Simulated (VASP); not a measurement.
# CuH2PbSO6 (Linarite): structure and properties in VASP, part 5 of 7

How well does rev-vdW-DF2 reproduce what experiment finds for CuH2PbSO6 (Linarite)? The cell is relaxed first, and properties follow on it. The start is a cell from a database of measured crystal structures.

VASP 6.6.1; rev-vdW-DF2, no spin polarisation; plane waves and PAW (Cu, H, Pb_d, S, O).

Still holding for the runs below: This run has no spin polarisation, although Cu can carry a moment. Oxides and halides of Cu are often magnetic insulators, and a metal at this level, without U or exact exchange, may be an artefact.

So far. Step 4 (Single point with fields (rev-vdW-DF2)): In this run the pressure is 0.01 GPa, small enough to go on. Step 5 (Bands along the symmetry lines (rev-vdW-DF2)): There is no gap at this level.

**6. Total and projected DOS (rev-vdW-DF2)**

Here the states are counted by energy and projected on the atoms. The mesh is finer than in the run before.

INCAR

```
SYSTEM = CuH2PbSO6
PREC = Accurate
ENCUT = 520
EDIFF = 1E-06
NELM = 100
ISMEAR = -5
SIGMA = 0.05
LREAL = Auto
ALGO = Fast
GGA = MK
AGGAC = 0
LUSE_VDW = .TRUE.
PARAM1 = 0.1234
PARAM2 = 0.711357
ZAB_VDW = -1.8867
LASPH = .TRUE.
NBANDS = 117
LORBIT = 11
LWAVE = .FALSE.
LCHARG = .FALSE.
KPAR = 8
NEDOS = 2001
```

POSCAR

```
CuH2PbSO6
1.0
    4.6443359121      0.0000000000     -0.1076050900
    0.0000000000      5.7018014969      0.0000000000
   -2.3208205282      0.0000000000      9.5590548372
Cu H Pb S O
2 4 2 2 12
Direct
    0.0000000000      0.0000000000      0.0000000000
    0.0000000000      0.5000000000      0.0000000000
    0.4037431406      0.7500000000      0.9493046893
    0.5962568594      0.2500000000      0.0506953107
    0.7562719222      0.7500000000      0.1398283518
    0.2437280778      0.2500000000      0.8601716482
    0.9932437185      0.7500000000      0.6569237892
    0.0067562815      0.2500000000      0.3430762108
    0.4552029634      0.7500000000      0.3346837306
    0.5447970366      0.2500000000      0.6653162694
    0.4284602513      0.7500000000      0.4813616136
    0.5715397487      0.2500000000      0.5186383864
    0.7782025579      0.7500000000      0.3336351428
    0.2217974421      0.2500000000      0.6663648572
    0.6858352712      0.4649163271      0.7429790132
    0.3141647288      0.9649163271      0.2570209868
    0.3141647288      0.5350836729      0.2570209868
    0.6858352712      0.0350836729      0.7429790132
    0.7500020058      0.7500000000      0.0381010213
    0.2499979942      0.2500000000      0.9618989787
    0.1778113457      0.7500000000      0.9091390899
    0.8221886543      0.2500000000      0.0908609101
```

KPOINTS

```
Automatic mesh
0
Gamma
7 5 3
0 0 0
```

PAW data sets: Cu, H, Pb_d, S and O (PBE family, release 64).

Command:

```
> mpirun -np 8 vasp_std
```

The log of the run:

```text
[banner, memory and clock lines left out]
running    8 mpi-ranks, on    1 nodes
 distrk:  each k-point on    1 cores,    8 groups
 distr:  one band on    1 cores,    1 groups

 POSCAR found type information on POSCAR CuH PbS O
 POSCAR found :  5 types and      22 ions
|                                                                             |
|           W    W    AA    RRRRR   N    N  II  N    N   GGGG   !!!           |
|           W    W   A  A   R    R  NN   N  II  NN   N  G    G  !!!           |
|           W    W  A    A  R    R  N N  N  II  N N  N  G       !!!           |
|           W WW W  AAAAAA  RRRRR   N  N N  II  N  N N  G  GGG   !            |
|           WW  WW  A    A  R   R   N   NN  II  N   NN  G    G                |
|           W    W  A    A  R    R  N    N  II  N    N   GGGG   !!!           |
|                                                                             |
|     For optimal performance we recommend to set                             |
|       NCORE = 2 up to number-of-cores-per-socket                            |
|     NCORE specifies how many cores store one orbital (NPAR=cpu/NCORE).      |
|     This setting can greatly improve the performance of VASP for DFT.       |
|     The default, NCORE=1 might be grossly inefficient on modern             |
|     multi-core architectures or massively parallel machines. Do your        |
|     Unfortunately you need to use the default for GW and RPA                |
|     calculations (for HF NCORE is supported but not extensively tested      |
|     yet).                                                                   |
|                                                                             |

 [... a notice as in an earlier step ...]

 [... a notice as in an earlier step ...]

 LDA part: xc-table for (Slater+PW92), standard interpolation
 POSCAR, INCAR and KPOINTS ok, starting setup
 FFT: planning ... GRIDC
 FFT: planning ... GRID_SOFT
 FFT: planning ... GRID
 WAVECAR not read
 entering main loop
       N       E                     dE             d eps       ncg     rms          rms(c)
DAV:   1     0.193124358795E+04    0.19312E+04   -0.58180E+04  7796   0.138E+03
DAV:   2     0.253703300883E+03   -0.16775E+04   -0.14491E+04  8530   0.415E+02
DAV:   3    -0.866220716087E+02   -0.34033E+03   -0.31765E+03  8351   0.191E+02
DAV:   4    -0.110683078087E+03   -0.24061E+02   -0.23514E+02 10572   0.570E+01
DAV:   5    -0.111506892227E+03   -0.82381E+00   -0.82200E+00 10996   0.114E+01    0.625E+01
RMM:   6    -0.931012147305E+02    0.18406E+02   -0.56689E+01  9617   0.314E+01    0.298E+01
RMM:   7    -0.937883753748E+02   -0.68716E+00   -0.38539E+01 10909   0.208E+01    0.209E+01
RMM:   8    -0.910585995595E+02    0.27298E+01   -0.71201E+00 10930   0.124E+01    0.758E+00
RMM:   9    -0.909547222408E+02    0.10388E+00   -0.15114E+00 11418   0.469E+00    0.164E+00
RMM:  10    -0.909135396963E+02    0.41183E-01   -0.29026E-01 12002   0.169E+00    0.567E-01
RMM:  11    -0.909166332070E+02   -0.30935E-02   -0.10735E-01 12156   0.968E-01    0.411E-01
RMM:  12    -0.909149619855E+02    0.16712E-02   -0.18787E-02 12902   0.462E-01    0.201E-01
RMM:  13    -0.909145003661E+02    0.46162E-03   -0.48918E-03 12459   0.230E-01    0.752E-02
RMM:  14    -0.909144011971E+02    0.99169E-04   -0.71187E-04 13247   0.109E-01    0.311E-02
RMM:  15    -0.909144049529E+02   -0.37558E-05   -0.26724E-04 13291   0.517E-02    0.849E-03
RMM:  16    -0.909144137156E+02   -0.87627E-05   -0.48649E-05 13007   0.280E-02    0.684E-03
RMM:  17    -0.909144139177E+02   -0.20207E-06   -0.22437E-05 11981   0.150E-02    0.151E-03
RMM:  18    -0.909144139472E+02   -0.29555E-07   -0.64894E-06 10253   0.911E-03
   1 F= -.90914414E+02 E0= -.90914414E+02  d E =0.000000E+00
|                                                                             |
|           W    W    AA    RRRRR   N    N  II  N    N   GGGG   !!!           |
|           W    W   A  A   R    R  NN   N  II  NN   N  G    G  !!!           |
|           W    W  A    A  R    R  N N  N  II  N N  N  G       !!!           |
|           W WW W  AAAAAA  RRRRR   N  N N  II  N  N N  G  GGG   !            |
|           WW  WW  A    A  R   R   N   NN  II  N   NN  G    G                |
|           W    W  A    A  R    R  N    N  II  N    N   GGGG   !!!           |
|                                                                             |
|     Tetrahedron method does not include variations of the Fermi             |
|     occupations, so forces and stress will be inaccurate. We suggest        |
|     using a different smearing scheme ISMEAR = 1 or 2 for metals in         |
|     relaxations.                                                            |
|                                                                             |
```

Wall time 5.1 min (8 MPI ranks of Intel Xeon 6975P-C (Granite Rapids), shared host); peak memory 11 GiB.

OUTCAR, selected parts (step 6):

```text
   k-points           NKPTS =     33   k-points in BZ     NKDIM =     33   number of bands    NBANDS=    117

   NELECT =     138.0000    total number of electrons

 E-fermi :   3.9018

 k-point     1 :       0.0000    0.0000    0.0000
  band No.  band energies     occupation
    ...
     64       2.1087      2.00000
     65       2.1665      2.00000
     66       2.2908      2.00000
     67       2.6144      2.00000
     68       2.7768      2.00000
     69       3.9771     -0.00296
     70       4.3457      0.00000
     71       7.0138      0.00000
     72       7.2253      0.00000
     73       7.3869      0.00000
    ...

Total vdW correction in eV:     25.0008909

  Total        0.0188770     -0.0029310      0.0412323      0.0000000      0.0000000     -0.0406015
  in kB        0.1201553     -0.0186560      0.2624506      0.0000000      0.0000000     -0.2584355
  external PRESSURE =       0.1213166 kB  Pullay stress =       0.0000000 kB

 POSITION                                       TOTAL-FORCE (eV/Angst)
 -----------------------------------------------------------------------------------
      0.00000      0.00000      0.00000         0.000000      0.000000     -0.000000
      0.00000      2.85090      0.00000        -0.000000      0.000000     -0.000000
     -0.32805      4.27635      9.03101         0.000586      0.000000      0.012342
      2.65156      1.42545      0.42044        -0.000586     -0.000000     -0.012342
      3.18786      4.27635      1.25525         0.003913      0.000000      0.003671
     -0.86435      1.42545      8.19620        -0.003913     -0.000000     -0.003671
      3.08836      4.27635      6.17269        -0.004032      0.000000      0.002842
     -0.76484      1.42545      3.27876         0.004032     -0.000000     -0.002842
      1.33737      4.27635      3.15028         0.001656     -0.000000      0.006294
      0.98614      1.42545      6.30117        -0.001656      0.000000     -0.006294
      0.87276      4.27635      4.55526         0.003797      0.000000     -0.001737
      1.45076      1.42545      4.89619        -0.003797      0.000000      0.001737
      2.83993      4.27635      3.10550         0.001786     -0.000000     -0.003271
     -0.51641      1.42545      6.34595        -0.001786      0.000000      0.003271
      1.46093      2.65086      7.02838        -0.003144     -0.005820      0.003414
      0.86259      5.50176      2.42307         0.003144     -0.005820     -0.003414
      0.86259      3.05094      2.42307         0.003144      0.005820     -0.003414
      1.46093      0.20004      7.02838        -0.003144      0.005820      0.003414
      3.39484      4.27635      0.28351        -0.005028      0.000000     -0.010787
     -1.07132      1.42545      9.16794         0.005028     -0.000000      0.010787
     -1.28413      4.27635      8.67138         0.009358      0.000000      0.011921
      3.60765      1.42545      0.78007        -0.009358      0.000000     -0.011921
 -----------------------------------------------------------------------------------
    total drift:                               -0.000000     -0.000000      0.000000

  FREE ENERGIE OF THE ION-ELECTRON SYSTEM (eV)
  ---------------------------------------------------
  free  energy   TOTEN  =       -90.9144139472 eV

  energy  without entropy=      -90.9144139472  energy(sigma->0) =      -90.91441395

Total vdW correction in eV:     25.0009366

[... 7 parts as in an earlier step ...]

[... 9 further parts left out ...]
```

With tetrahedra the forces and stress of a metal are not exact derivatives of the energy.

This step gave:

```
irreducible k-points   : 33
free energy (TOTEN)    : -90.9144 eV
Fermi energy           : 3.902 eV
pressure               : 0.01213 GPa
DOS at the Fermi level : 12.26 states/eV/cell
```

The density of states has structure finer than the step of the table below, so its rows give means over 0.5 eV, whole bins alone (the curve runs from -12.0 to 4.10 eV). Peaks (eV: height): total -2.23: 29.4, -2.02: 41.7, -1.75: 29.0, -1.26: 22.6; O p -4.70: 12.4, -4.08: 13.4, -2.64: 12.9, -2.23: 17.2; Cu d -2.02: 33.6, -1.75: 23.7, -1.26: 16.2, -0.03: 8.13; Pb p -5.11: 0.524, 2.79: 2.31, 3.00: 2.80, 3.62: 3.77; Pb s -9.17: 1.92, -9.03: 1.98, -7.31: 1.14, -3.40: 0.996.

States under -12.0 eV and over 4.1 eV are left out. The density of states by energy, zero at the Fermi level; means over each step; 7 of 11 lines; values in states/eV/cell:

```csv
energy (eV),total,O p,Cu d,Pb p,Pb s,Cu p,O s
-11.5,0.00260,6.1e-4,0,9.4e-6,3.4e-4,4.7e-6,5.0e-4
-11.0,1.70,0.414,0.00164,0.00991,0.179,0.00137,0.360
-10.5,5.14,1.34,0.00561,0.0361,0.270,0.00499,1.34
-10.0,1.16,0.309,0.00104,0.00537,0.0168,0.00104,0.354
-9.5,0.469,0.131,0.00130,0.00207,0.139,8.7e-4,0.0127
-9.0,5.55,1.62,0.0191,0.0226,1.36,0.00838,0.329
-8.5,2.83,1.10,0.0626,0.0128,0.254,0.0106,0.174
-8.0,12.7,5.39,0.190,0.0567,0.352,0.0712,0.900
-7.5,13.1,5.64,0.163,0.0496,0.578,0.0812,1.06
-7.0,8.02,3.51,0.317,0.0298,0.525,0.0508,0.531
-6.5,5.11,2.17,0.313,0.0220,0.514,0.0409,0.283
-6.0,2.14,1.00,0.205,0.00545,0.0204,0.0104,0.0320
-5.5,6.10,3.06,0.426,0.108,0.0119,0.0572,0.0681
-5.0,17.0,8.75,2.03,0.296,0.0670,0.197,0.0981
-4.5,16.9,9.75,1.13,0.117,0.0669,0.253,0.0976
-4.0,15.8,9.50,1.00,0.102,0.300,0.152,0.106
-3.5,9.40,5.27,0.858,0.0729,0.597,0.153,0.0544
-3.0,7.02,4.25,0.540,0.0723,0.283,0.108,0.0193
-2.5,17.7,10.9,2.09,0.127,0.179,0.0272,0.0306
-2.0,18.4,4.57,11.6,0.0617,0.174,0.0456,0.0324
-1.5,13.9,2.08,10.5,0.0647,0.0739,0.0376,0.0662
-1.0,3.98,0.728,2.79,0.00880,0.00217,0.00112,0.0231
-0.5,0.107,0.0243,0.0661,0.00122,3.1e-4,5.7e-5,0.00304
0.0,6.63,1.82,3.90,0.0528,0.0105,0.00813,0.129
0.5,1.26,0.461,0.663,0.00317,3.0e-4,0.00127,0.00371
1.0,0,0,0,0,0,0,0
1.5,0,0,0,0,0,0,0
2.0,0.0279,0.00203,2.4e-4,0.00882,1.1e-4,6.1e-5,0.00198
2.5,2.18,0.207,0.0136,0.695,0.0118,0.00534,0.127
3.0,5.93,0.659,0.0259,1.96,0.0456,0.0144,0.271
3.5,6.60,0.842,0.0270,2.33,0.0566,0.0166,0.248
```

The finer mesh and the other smearing move the Fermi level by -0.01 eV from the 5×4×2 run, a small shift, which tests the Fermi level alone. Of the states within 0.3 eV of the Fermi level, the largest shares in the PAW spheres are Cu d 59 % and O p 28 %. The rest lies in smaller channels or between the spheres.

**7. Volume scan with rev-vdW-DF2**

An equation of state needs energies on both sides of the minimum, all on one mesh and cutoff.

INCAR, as its differences from that of step 6:

```diff
@@ -5,3 +5,3 @@
 NELM = 100
-ISMEAR = -5
+ISMEAR = 0
 SIGMA = 0.05
@@ -16,3 +16,3 @@
 LASPH = .TRUE.
-NBANDS = 117
+NBANDS = 91
 LORBIT = 11
@@ -20,3 +20,4 @@
 LCHARG = .FALSE.
-KPAR = 8
-NEDOS = 2001
+KPAR = 4
+NCORE = 2
+ISIF = 2
```

POSCAR, as its differences from that of step 6:

```diff
@@ -2,5 +2,5 @@
 1.0
-    4.6443359121      0.0000000000     -0.1076050900
-    0.0000000000      5.7018014969      0.0000000000
-   -2.3208205282      0.0000000000      9.5590548372
+    4.5495269437      0.0000000000     -0.1054084514
+    0.0000000000      5.5854055410      0.0000000000
+   -2.2734435502      0.0000000000      9.3639173310
 Cu H Pb S O
```

KPOINTS

```
Automatic mesh
0
Gamma
5 4 2
0 0 0
```

Command:

```
> mpirun -np 8 vasp_std
```

The log of the run:

```text
[... set-up lines as in an earlier step ...]
 entering main loop
       N       E                     dE             d eps       ncg     rms          rms(c)
DAV:   1     0.209024427805E+04    0.20902E+04   -0.62229E+04  3276   0.181E+03
DAV:   2     0.304962766463E+03   -0.17853E+04   -0.16413E+04  3564   0.529E+02
DAV:   3    -0.736456067068E+02   -0.37861E+03   -0.35971E+03  3556   0.254E+02
DAV:   4    -0.110264339047E+03   -0.36619E+02   -0.36052E+02  4984   0.831E+01
DAV:   5    -0.111198989101E+03   -0.93465E+00   -0.92748E+00  5216   0.166E+01    0.683E+01
RMM:   6    -0.914133036271E+02    0.19786E+02   -0.83468E+01  4407   0.457E+01    0.342E+01
RMM:   7    -0.934140642838E+02   -0.20008E+01   -0.58179E+01  4675   0.316E+01    0.206E+01
RMM:   8    -0.905955808604E+02    0.28185E+01   -0.10147E+01  4485   0.185E+01    0.664E+00
RMM:   9    -0.904849089319E+02    0.11067E+00   -0.30208E+00  4503   0.741E+00    0.184E+00
RMM:  10    -0.904810733008E+02    0.38356E-02   -0.74248E-01  4759   0.294E+00    0.697E-01
RMM:  11    -0.904781086768E+02    0.29646E-02   -0.16451E-01  4767   0.161E+00    0.492E-01
RMM:  12    -0.904766372505E+02    0.14714E-02   -0.39737E-02  5165   0.943E-01    0.275E-01
RMM:  13    -0.904761622997E+02    0.47495E-03   -0.20516E-02  5291   0.460E-01    0.757E-02
RMM:  14    -0.904763120243E+02   -0.14972E-03   -0.34976E-03  5335   0.239E-01    0.443E-02
RMM:  15    -0.904763810352E+02   -0.69011E-04   -0.12541E-03  5593   0.108E-01    0.168E-02
RMM:  16    -0.904764019736E+02   -0.20938E-04   -0.31779E-04  5349   0.633E-02    0.871E-03
RMM:  17    -0.904764158489E+02   -0.13875E-04   -0.16875E-04  4995   0.397E-02    0.293E-03
RMM:  18    -0.904764218109E+02   -0.59620E-05   -0.73147E-05  4720   0.256E-02    0.188E-03
RMM:  19    -0.904764243623E+02   -0.25514E-05   -0.31107E-05  4235   0.157E-02    0.157E-03
RMM:  20    -0.904764255219E+02   -0.11596E-05   -0.14632E-05  3869   0.105E-02    0.514E-04
RMM:  21    -0.904764260866E+02   -0.56465E-06   -0.76338E-06  3438   0.753E-03
   1 F= -.90476426E+02 E0= -.90469241E+02  d E =-.143695E-01
```

Run time: 2.1 min. Hardware: 8 MPI ranks; peak memory 4.9 GiB; 16 min of CPU time.

Parts of OUTCAR (step 7):

```text
   ENCUT  =  520.0 eV  38.22 Ry    6.18 a.u.   8.46 10.39 17.92*2*pi/ulx,y,z

   NELECT =     138.0000    total number of electrons

 E-fermi :   4.6847

 k-point     1 :       0.0000    0.0000    0.0000
  band No.  band energies     occupation
    ...
     64       2.7017      2.00000
     65       2.7696      2.00000
     66       2.9091      2.00000
     67       3.2451      2.00000
     68       3.4122      2.00000
     69       4.7604      0.03225
     70       5.1280      0.00000
     71       7.8686      0.00000
     72       8.0492      0.00000
     73       8.2098      0.00000
    ...

Total vdW correction in eV:     24.5929909

  Total       14.1252616     13.0025804     13.8996249      0.0000000      0.0000000     -1.0705705
  in kB       95.6485604     88.0463760     94.1206714      0.0000000      0.0000000     -7.2493187
  external PRESSURE =      92.6052026 kB  Pullay stress =       0.0000000 kB

 POSITION                                       TOTAL-FORCE (eV/Angst)
 -----------------------------------------------------------------------------------
      0.00000      0.00000      0.00000         0.000000      0.000000      0.000000
      0.00000      2.79270      0.00000        -0.000000      0.000000      0.000000
     -0.32135      4.18905      8.84665         0.687388     -0.000000      0.223491
      2.59743      1.39635      0.41186        -0.687388      0.000000     -0.223491
      3.12279      4.18905      1.22962        -0.192804      0.000000      0.846261
     -0.84670      1.39635      8.02889         0.192804     -0.000000     -0.846261
      3.02531      4.18905      6.04668         0.308853      0.000000     -0.318094
     -0.74923      1.39635      3.21183        -0.308853      0.000000      0.318094
      1.31007      4.18905      3.08597         0.059067      0.000000     -0.084065
      0.96601      1.39635      6.17254        -0.059067      0.000000      0.084065
      0.85494      4.18905      4.46227        -0.524471      0.000000      1.379357
      1.42114      1.39635      4.79624         0.524471      0.000000     -1.379357
      2.78195      4.18905      3.04210         1.390162      0.000000     -0.044770
     -0.50587      1.39635      6.21641        -1.390162      0.000000      0.044770
      1.43111      2.59675      6.88490         0.301686      1.025963      0.715271
      0.84498      5.38945      2.37361        -0.301686      1.025963     -0.715271
      0.84498      2.98866      2.37361        -0.301686     -1.025963     -0.715271
      1.43111      0.19596      6.88490         0.301686     -1.025963      0.715271
      3.32553      4.18905      0.27772        -0.317239      0.000000     -0.571621
     -1.04945      1.39635      8.98079         0.317239      0.000000      0.571621
     -1.25792      4.18905      8.49436        -0.277046      0.000000     -0.413946
      3.53400      1.39635      0.76415         0.277046     -0.000000      0.413946
 -----------------------------------------------------------------------------------
    total drift:                               -0.000000     -0.000000      0.000000

  FREE ENERGIE OF THE ION-ELECTRON SYSTEM (eV)
  ---------------------------------------------------
  free  energy   TOTEN  =       -90.4764260866 eV

  energy  without entropy=      -90.4620565615  energy(sigma->0) =      -90.46924132

Total vdW correction in eV:     24.5929843

[... 4 parts as in an earlier step ...]

[... 12 further parts left out ...]
```

The scan keeps the cell's shape and the fractional positions fixed.

Numbers from this step:

- SCF cycles: 21
- bands: 91
- irreducible k-points: 18
- free energy (TOTEN): -90.4764 eV
- energy at zero smearing: -90.4692 eV
- Fermi energy: 4.685 eV
- pressure: 9.261 GPa

Force by atom:

```
atom  x (eV/Å)  y (eV/Å)  z (eV/Å)  size
 Cu1      0.00      0.00      0.00  0.00
 Cu2      0.00      0.00      0.00  0.00
  H3      0.69      0.00      0.22  0.72
  H4     -0.69      0.00     -0.22  0.72
  H5     -0.19      0.00      0.85  0.87
  H6      0.19      0.00     -0.85  0.87
 Pb7      0.31      0.00     -0.32  0.44
 Pb8     -0.31      0.00      0.32  0.44
  S9      0.06      0.00     -0.08  0.10
 S10     -0.06      0.00      0.08  0.10
 O11     -0.52      0.00      1.38  1.48
 O12      0.52      0.00     -1.38  1.48
 O13      1.39      0.00     -0.04  1.39
 O14     -1.39      0.00      0.04  1.39
 O15      0.30      1.03      0.72  1.29
 O16     -0.30      1.03     -0.72  1.29
 O17     -0.30     -1.03     -0.72  1.29
 O18      0.30     -1.03      0.72  1.29
 O19     -0.32      0.00     -0.57  0.65
 O20      0.32      0.00      0.57  0.65
 O21     -0.28      0.00     -0.41  0.50
 O22      0.28      0.00      0.41  0.50
```

The pressure here is 9.26 GPa.

[end of part 5 of 7]

[Lines on the potential files, build, host, timing and source positions are cut from VASP's logs without a mark.]

[Logs are printed without paths, hosts, clocks, repeated set-up lines and the standing remarks that a program may print on its own settings, such as how far it seeks lower states.]

[Hosts, paths, dates, database ids (printed as entryN), source tags and the programs' standing remarks are cut or masked in the printed files.]

[A measured line is paired with the nearest computed mode of its activity, which favours agreement.]

[In band tables of VASP the shares of atoms and orbitals are scaled to a sum of 1 inside the atoms' spheres.]
